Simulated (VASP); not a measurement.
# Which magnetic order does Praseodymium take?

Aim: compare collinear orders of Praseodymium. The start is a cell from a database of measured crystal structures.

Program: VASP 6.6.1. Level of theory: PBE, DFT+U (Pr f 4 eV), spin-polarised from a ferromagnetic start; plane waves and PAW (Pr), in the first sound run; inputs show where later runs differ. Results are calculated unless marked as measured.

### 1. Starting point

Symmetry: P6_3/mmc, No. 194, hexagonal system. Conventional cell: a = 3.673 Å, b = 3.673 Å, c = 11.835 Å, α = 90.00°, β = 90.00°, γ = 120.00°. Pr has 12 Pr at 3.64 to 3.67 Å nearest. Pr has 12 Pr at 3.64 to 3.67 Å nearest.

As a file:

```
Pr
1.0
     3.67250    0.00000    0.00000
    -1.83625    3.18048    0.00000
     0.00000    0.00000   11.83540
Pr
4
Direct
  0.66667 0.33333 0.25000
  0.33333 0.66667 0.75000
  0.00000 0.00000 0.50000
  0.00000 0.00000 0.00000
```

### 2. Relax in the ferromagnetic state

All later runs share one geometry, relaxed here from a start with parallel moments; where they turned over, the text says so.

File INCAR:

```
SYSTEM = Pr
PREC = Accurate
ENCUT = 410
EDIFF = 1E-05
NELM = 120
ISMEAR = 0
SIGMA = 0.05
LREAL = .FALSE.
ALGO = Normal
GGA = PE
NBANDS = 39
ISPIN = 2
MAGMOM = 2 2 2 2
LDAU = .TRUE.
LDAUTYPE = 2
LDAUL = 3
LDAUU = 4
LDAUJ = 0
LDAUPRINT = 1
LASPH = .TRUE.
LMAXMIX = 6
AMIX = 0.2
BMIX = 1E-04
AMIX_MAG = 0.8
BMIX_MAG = 1E-04
LORBIT = 11
LWAVE = .FALSE.
LCHARG = .FALSE.
IBRION = 2
NSW = 30
ISIF = 3
EDIFFG = -0.02
POTIM = 0.4
```

File POSCAR:

```
Pr
1.0
    3.6725000000      0.0000000000      0.0000000000
   -1.8362500000      3.1804782954      0.0000000000
    0.0000000000      0.0000000000     11.8354000000
Pr
4
Direct
    0.6666666667      0.3333333333      0.2500000000
    0.3333333333      0.6666666667      0.7500000000
    0.0000000000      0.0000000000      0.5000000000
    0.0000000000      0.0000000000      0.0000000000
```

File KPOINTS:

```
Automatic mesh
0
Gamma
6 6 2
0 0 0
```

PAW data sets: Pr (PBE family, release 64).

The run is started by

```sh
> mpirun -np 1 vasp_std
```

The log of the run:

```text
[banner, memory and clock lines left out]
running    1 mpi-ranks, on    1 nodes
 distrk:  each k-point on    1 cores,    1 groups
 distr:  one band on    1 cores,    1 groups

 POSCAR found type information on POSCAR Pr
 POSCAR found :  1 types and       4 ions
 LDA part: xc-table for (Slater+PW92), standard interpolation
 POSCAR, INCAR and KPOINTS ok, starting setup
 FFT: planning ... GRIDC
 FFT: planning ... GRID_SOFT
 FFT: planning ... GRID
 WAVECAR not read
 entering main loop
       N       E                     dE             d eps       ncg     rms          rms(c)
DAV:   1     0.739445592277E+03    0.73945E+03   -0.14513E+04  2328   0.203E+03
DAV:   2     0.149819117198E+03   -0.58963E+03   -0.57432E+03  3112   0.547E+02
DAV:   3     0.130163354106E+02   -0.13680E+03   -0.12947E+03  3935   0.327E+02
DAV:   4    -0.195131142794E+02   -0.32529E+02   -0.29770E+02  4039   0.178E+02
DAV:   5    -0.257005692638E+02   -0.61875E+01   -0.59812E+01  4368   0.821E+01    0.805E+01
DAV:   6    -0.705756072871E+01    0.18643E+02   -0.16491E+02  3948   0.810E+01    0.496E+01
DAV:   7    -0.824669837647E+01   -0.11891E+01   -0.43062E+01  3979   0.819E+01    0.348E+01
DAV:   8    -0.342026966138E+02   -0.25956E+02   -0.21391E+02  4140   0.116E+02    0.814E+01
DAV:   9    -0.142447302977E+02    0.19958E+02   -0.26101E+01  4265   0.629E+01    0.487E+01
DAV:  10    -0.123420478198E+02    0.19027E+01   -0.10470E+01  4325   0.247E+01    0.422E+01
DAV:  11    -0.111603133285E+02    0.11817E+01   -0.33580E+00  4368   0.139E+01    0.357E+01
DAV:  12    -0.111714560626E+02   -0.11143E-01   -0.95816E+00  4208   0.149E+01    0.108E+01
DAV:  13    -0.134623513963E+02   -0.22909E+01   -0.65623E+00  4368   0.187E+01    0.141E+01
DAV:  14    -0.147124968015E+02   -0.12501E+01   -0.37245E+00  4360   0.122E+01    0.195E+01
DAV:  15    -0.156433686531E+02   -0.93087E+00   -0.22983E+00  4353   0.115E+01    0.211E+01
DAV:  16    -0.155896711961E+02    0.53697E-01   -0.15840E+00  4328   0.147E+01    0.171E+01
DAV:  17    -0.156773287403E+02   -0.87658E-01   -0.14795E+00  4288   0.119E+01    0.125E+01
DAV:  18    -0.157587966151E+02   -0.81468E-01   -0.15718E+00  4302   0.105E+01    0.113E+01
DAV:  19    -0.153341023241E+02    0.42469E+00   -0.53560E-01  4328   0.528E+00    0.110E+01
DAV:  20    -0.153176560066E+02    0.16446E-01   -0.12680E+00  4360   0.458E+00    0.110E+01
DAV:  21    -0.154223473389E+02   -0.10469E+00   -0.72596E-02  4072   0.296E+00    0.101E+01
DAV:  22    -0.154402141213E+02   -0.17867E-01   -0.45470E-01  3832   0.619E+00    0.859E+00
DAV:  23    -0.154344582286E+02    0.57559E-02   -0.54037E-01  4297   0.484E+00    0.393E+00
DAV:  24    -0.154653501619E+02   -0.30892E-01   -0.41880E-02  4249   0.191E+00    0.384E+00
DAV:  25    -0.154485361253E+02    0.16814E-01   -0.10560E-02  4368   0.744E-01    0.384E+00
DAV:  26    -0.154757975505E+02   -0.27261E-01   -0.16803E-02  4152   0.165E+00    0.437E+00
DAV:  27    -0.153103702534E+02    0.16543E+00   -0.85377E-02  4190   0.231E+00    0.395E+00
DAV:  28    -0.153375819085E+02   -0.27212E-01   -0.53453E-02  4328   0.203E+00    0.512E+00
DAV:  29    -0.153674869291E+02   -0.29905E-01   -0.95089E-02  4113   0.258E+00    0.661E+00
DAV:  30    -0.154198044082E+02   -0.52317E-01   -0.31612E-01  3936   0.468E+00    0.659E+00
[...]
DAV:  45    -0.154903732746E+02   -0.69174E-03   -0.70592E-04  3872   0.263E-01    0.790E-01
DAV:  46    -0.154905559762E+02   -0.18270E-03   -0.24599E-04  3544   0.172E-01    0.704E-01
DAV:  47    -0.154910242007E+02   -0.46822E-03   -0.35242E-04  4000   0.225E-01    0.589E-01
DAV:  48    -0.154912820231E+02   -0.25782E-03   -0.16690E-04  2744   0.146E-01    0.584E-01
DAV:  49    -0.154916093838E+02   -0.32736E-03   -0.39196E-04  3480   0.187E-01    0.480E-01
DAV:  50    -0.154919783910E+02   -0.36901E-03   -0.90595E-04  4168   0.297E-01    0.410E-01
DAV:  51    -0.154926051207E+02   -0.62673E-03   -0.24772E-03  4344   0.422E-01    0.444E-01
DAV:  52    -0.154925116652E+02    0.93456E-04   -0.62902E-04  3032   0.201E-01    0.398E-01
DAV:  53    -0.154924730609E+02    0.38604E-04   -0.81148E-04  3528   0.239E-01    0.203E-01
DAV:  54    -0.154926511553E+02   -0.17809E-03   -0.15038E-04  2856   0.126E-01    0.130E-01
DAV:  55    -0.154926758118E+02   -0.24656E-04   -0.90056E-05  2488   0.847E-02    0.125E-01
DAV:  56    -0.154926855497E+02   -0.97380E-05   -0.71322E-05  2568   0.883E-02
   1 F= -.15492686E+02 E0= -.15472485E+02  d E =-.154927E+02  mag=    10.5463
 curvature:   0.00 expect dE= 0.000E+00 dE for cont linesearch  0.000E+00
 trial: gam= 0.00000 g(F)=  0.338E-47 g(S)=  0.157E-01 ort = 0.000E+00 (trialstep = 0.100E+01)
 search vector abs. value=  0.157E-01
 bond charge predicted
       N       E                     dE             d eps       ncg     rms          rms(c)
DAV:   1    -0.167317730383E+02   -0.12391E+01   -0.52557E+00  3785   0.353E+01    0.226E+01
DAV:   2    -0.189514044698E+02   -0.22196E+01   -0.22711E+01  3708   0.539E+01    0.306E+01
DAV:   3    -0.160212460935E+02    0.29302E+01   -0.88050E+00  4152   0.366E+01    0.297E+01
DAV:   4    -0.159482268614E+02    0.73019E-01   -0.69714E+00  4078   0.205E+01    0.184E+01
DAV:   5    -0.155224314320E+02    0.42580E+00   -0.14950E+00  3941   0.138E+01    0.303E+00
DAV:   6    -0.157273960004E+02   -0.20496E+00   -0.35882E-01  4337   0.489E+00    0.577E+00
DAV:   7    -0.158031485536E+02   -0.75753E-01   -0.80490E-02  4312   0.328E+00    0.404E+00
DAV:   8    -0.154595462465E+02    0.34360E+00   -0.15574E-01  4032   0.416E+00    0.671E+00
DAV:   9    -0.154607670840E+02   -0.12208E-02   -0.15508E-01  4338   0.331E+00    0.677E+00
DAV:  10    -0.155798947759E+02   -0.11913E+00   -0.43135E-01  3895   0.517E+00    0.555E+00
DAV:  11    -0.155951758439E+02   -0.15281E-01   -0.25767E-02  4078   0.162E+00    0.502E+00
DAV:  12    -0.155545067847E+02    0.40669E-01   -0.15814E-02  4338   0.107E+00    0.527E+00
DAV:  13    -0.155551068037E+02   -0.60002E-03   -0.13174E-02  4320   0.927E-01    0.630E+00
DAV:  14    -0.154901647093E+02    0.64942E-01   -0.11677E-01  3912   0.272E+00    0.183E+00
DAV:  15    -0.155336887046E+02   -0.43524E-01   -0.78306E-02  4330   0.205E+00    0.386E+00
DAV:  16    -0.154816727331E+02    0.52016E-01   -0.17533E-01  4070   0.232E+00    0.141E+00
DAV:  17    -0.155053997247E+02   -0.23727E-01   -0.77923E-03  4112   0.968E-01    0.929E-01
DAV:  18    -0.155064947037E+02   -0.10950E-02   -0.64360E-03  4185   0.603E-01    0.835E-01
DAV:  19    -0.155063434677E+02    0.15124E-03   -0.10868E-02  4161   0.847E-01    0.120E+00
DAV:  20    -0.155057082739E+02    0.63519E-03   -0.57854E-03  4353   0.589E-01    0.875E-01
DAV:  21    -0.155067161203E+02   -0.10078E-02   -0.99412E-04  4160   0.315E-01    0.957E-01
DAV:  22    -0.155064255362E+02    0.29058E-03   -0.32545E-04  3866   0.214E-01    0.858E-01
DAV:  23    -0.155066546791E+02   -0.22914E-03   -0.13607E-03  3881   0.288E-01    0.358E-01
DAV:  24    -0.155060083148E+02    0.64636E-03   -0.56803E-04  3760   0.290E-01    0.534E-01
DAV:  25    -0.155061258844E+02   -0.11757E-03   -0.24410E-04  3225   0.135E-01    0.310E-01
DAV:  26    -0.155063168919E+02   -0.19101E-03   -0.92830E-05  2680   0.103E-01    0.181E-01
DAV:  27    -0.155063881787E+02   -0.71287E-04   -0.55794E-05  2442   0.102E-01    0.963E-02
DAV:  28    -0.155064047959E+02   -0.16617E-04   -0.29210E-05  1864   0.105E-01    0.761E-02
DAV:  29    -0.155063964113E+02    0.83846E-05   -0.28909E-05  2128   0.747E-02
   2 F= -.15506396E+02 E0= -.15486407E+02  d E =-.137109E-01  mag=    10.5979
[... from here on, the cycles between the ionic steps are left out ...]
   3 F= -.15509815E+02 E0= -.15489962E+02  d E =-.171298E-01  mag=    10.6191
   4 F= -.15510865E+02 E0= -.15490985E+02  d E =-.181796E-01  mag=    10.6307
   5 F= -.15510361E+02 E0= -.15490392E+02  d E =-.176757E-01  mag=    10.6212
   6 F= -.15510687E+02 E0= -.15490719E+02  d E =-.180016E-01  mag=    10.6305
   7 F= -.15511552E+02 E0= -.15491783E+02  d E =-.864795E-03  mag=    10.6340
   8 F= -.15511975E+02 E0= -.15492086E+02  d E =-.128791E-02  mag=    10.6352
 curvature:  -0.44 expect dE=-0.721E-03 dE for cont linesearch -0.496E-03
 ZBRENT: increasing intervall
 opt :   3.5407  next Energy=   -15.513640 (dE=-0.295E-02)
 bond charge predicted
       N       E                     dE             d eps       ncg     rms          rms(c)
DAV:   1    -0.155460816934E+02   -0.34111E-01   -0.25922E-01  3649   0.987E+00    0.453E+00
DAV:   2    -0.156246321689E+02   -0.78550E-01   -0.35019E-01  3840   0.810E+00    0.939E+00
DAV:   3    -0.158988278965E+02   -0.27420E+00   -0.17991E+00  4056   0.885E+00    0.247E+01
DAV:   4    -0.153109900863E+02    0.58784E+00   -0.10541E+00  4084   0.784E+00    0.240E+00
DAV:   5    -0.155750450512E+02   -0.26405E+00   -0.10415E-01  3994   0.260E+00    0.224E+00
DAV:   6    -0.155126705351E+02    0.62375E-01   -0.24556E-02  4270   0.112E+00    0.163E+00
DAV:   7    -0.154870429563E+02    0.25628E-01   -0.85625E-02  3944   0.202E+00    0.146E+00
DAV:   8    -0.155199762720E+02   -0.32933E-01   -0.13267E-02  4160   0.105E+00    0.915E-01
DAV:   9    -0.155134862161E+02    0.64901E-02   -0.10058E-02  4048   0.759E-01    0.643E-01
DAV:  10    -0.155104344694E+02    0.30517E-02   -0.13947E-02  4221   0.832E-01    0.476E-01
DAV:  11    -0.155130688749E+02   -0.26344E-02   -0.13417E-03  4208   0.387E-01    0.361E-01
DAV:  12    -0.155124499607E+02    0.61891E-03   -0.21992E-03  4219   0.425E-01    0.690E-01
DAV:  13    -0.155125008111E+02   -0.50850E-04   -0.22421E-03  4187   0.417E-01    0.444E-01
DAV:  14    -0.155124776665E+02    0.23145E-04   -0.86821E-04  3467   0.291E-01    0.138E-01
DAV:  15    -0.155124994968E+02   -0.21830E-04   -0.16387E-04  3377   0.174E-01    0.113E-01
DAV:  16    -0.155125123713E+02   -0.12874E-04   -0.51701E-05  2513   0.994E-02    0.147E-01
DAV:  17    -0.155125115241E+02    0.84713E-06   -0.69044E-05  2377   0.106E-01
   9 F= -.15512512E+02 E0= -.15492773E+02  d E =-.182439E-02  mag=    10.6451
 curvature:  -1.49 expect dE=-0.503E-04 dE for cont linesearch -0.480E-05
 trial: gam= 0.00882 g(F)=  0.520E-46 g(S)=  0.337E-04 ort = 0.395E-04 (trialstep = 0.160E+01)
 search vector abs. value=  0.344E-04
 reached required accuracy - stopping structural energy minimisation
```

The job ended after 15 min (1 MPI rank of Intel Xeon 6975P-C (Granite Rapids), shared host; peak memory 0.29 GiB).

The logs omit lines about the potential files and the build; timing stands in the text.

(Part 1 of 6 ends here.)

[Lines on the potential files, build, host, timing and source positions are cut from VASP's logs without a mark.]

[Logs are printed without paths, hosts, clocks, repeated set-up lines and the standing remarks that a program may print on its own settings, such as how far it seeks lower states.]

[Hosts, paths, dates, database ids (printed as entryN), source tags and the programs' standing remarks are cut or masked in the printed files.]

[In band tables of VASP the shares of atoms and orbitals are scaled to a sum of 1 inside the atoms' spheres.]

[Runs that stopped without an error message from VASP are left out.]
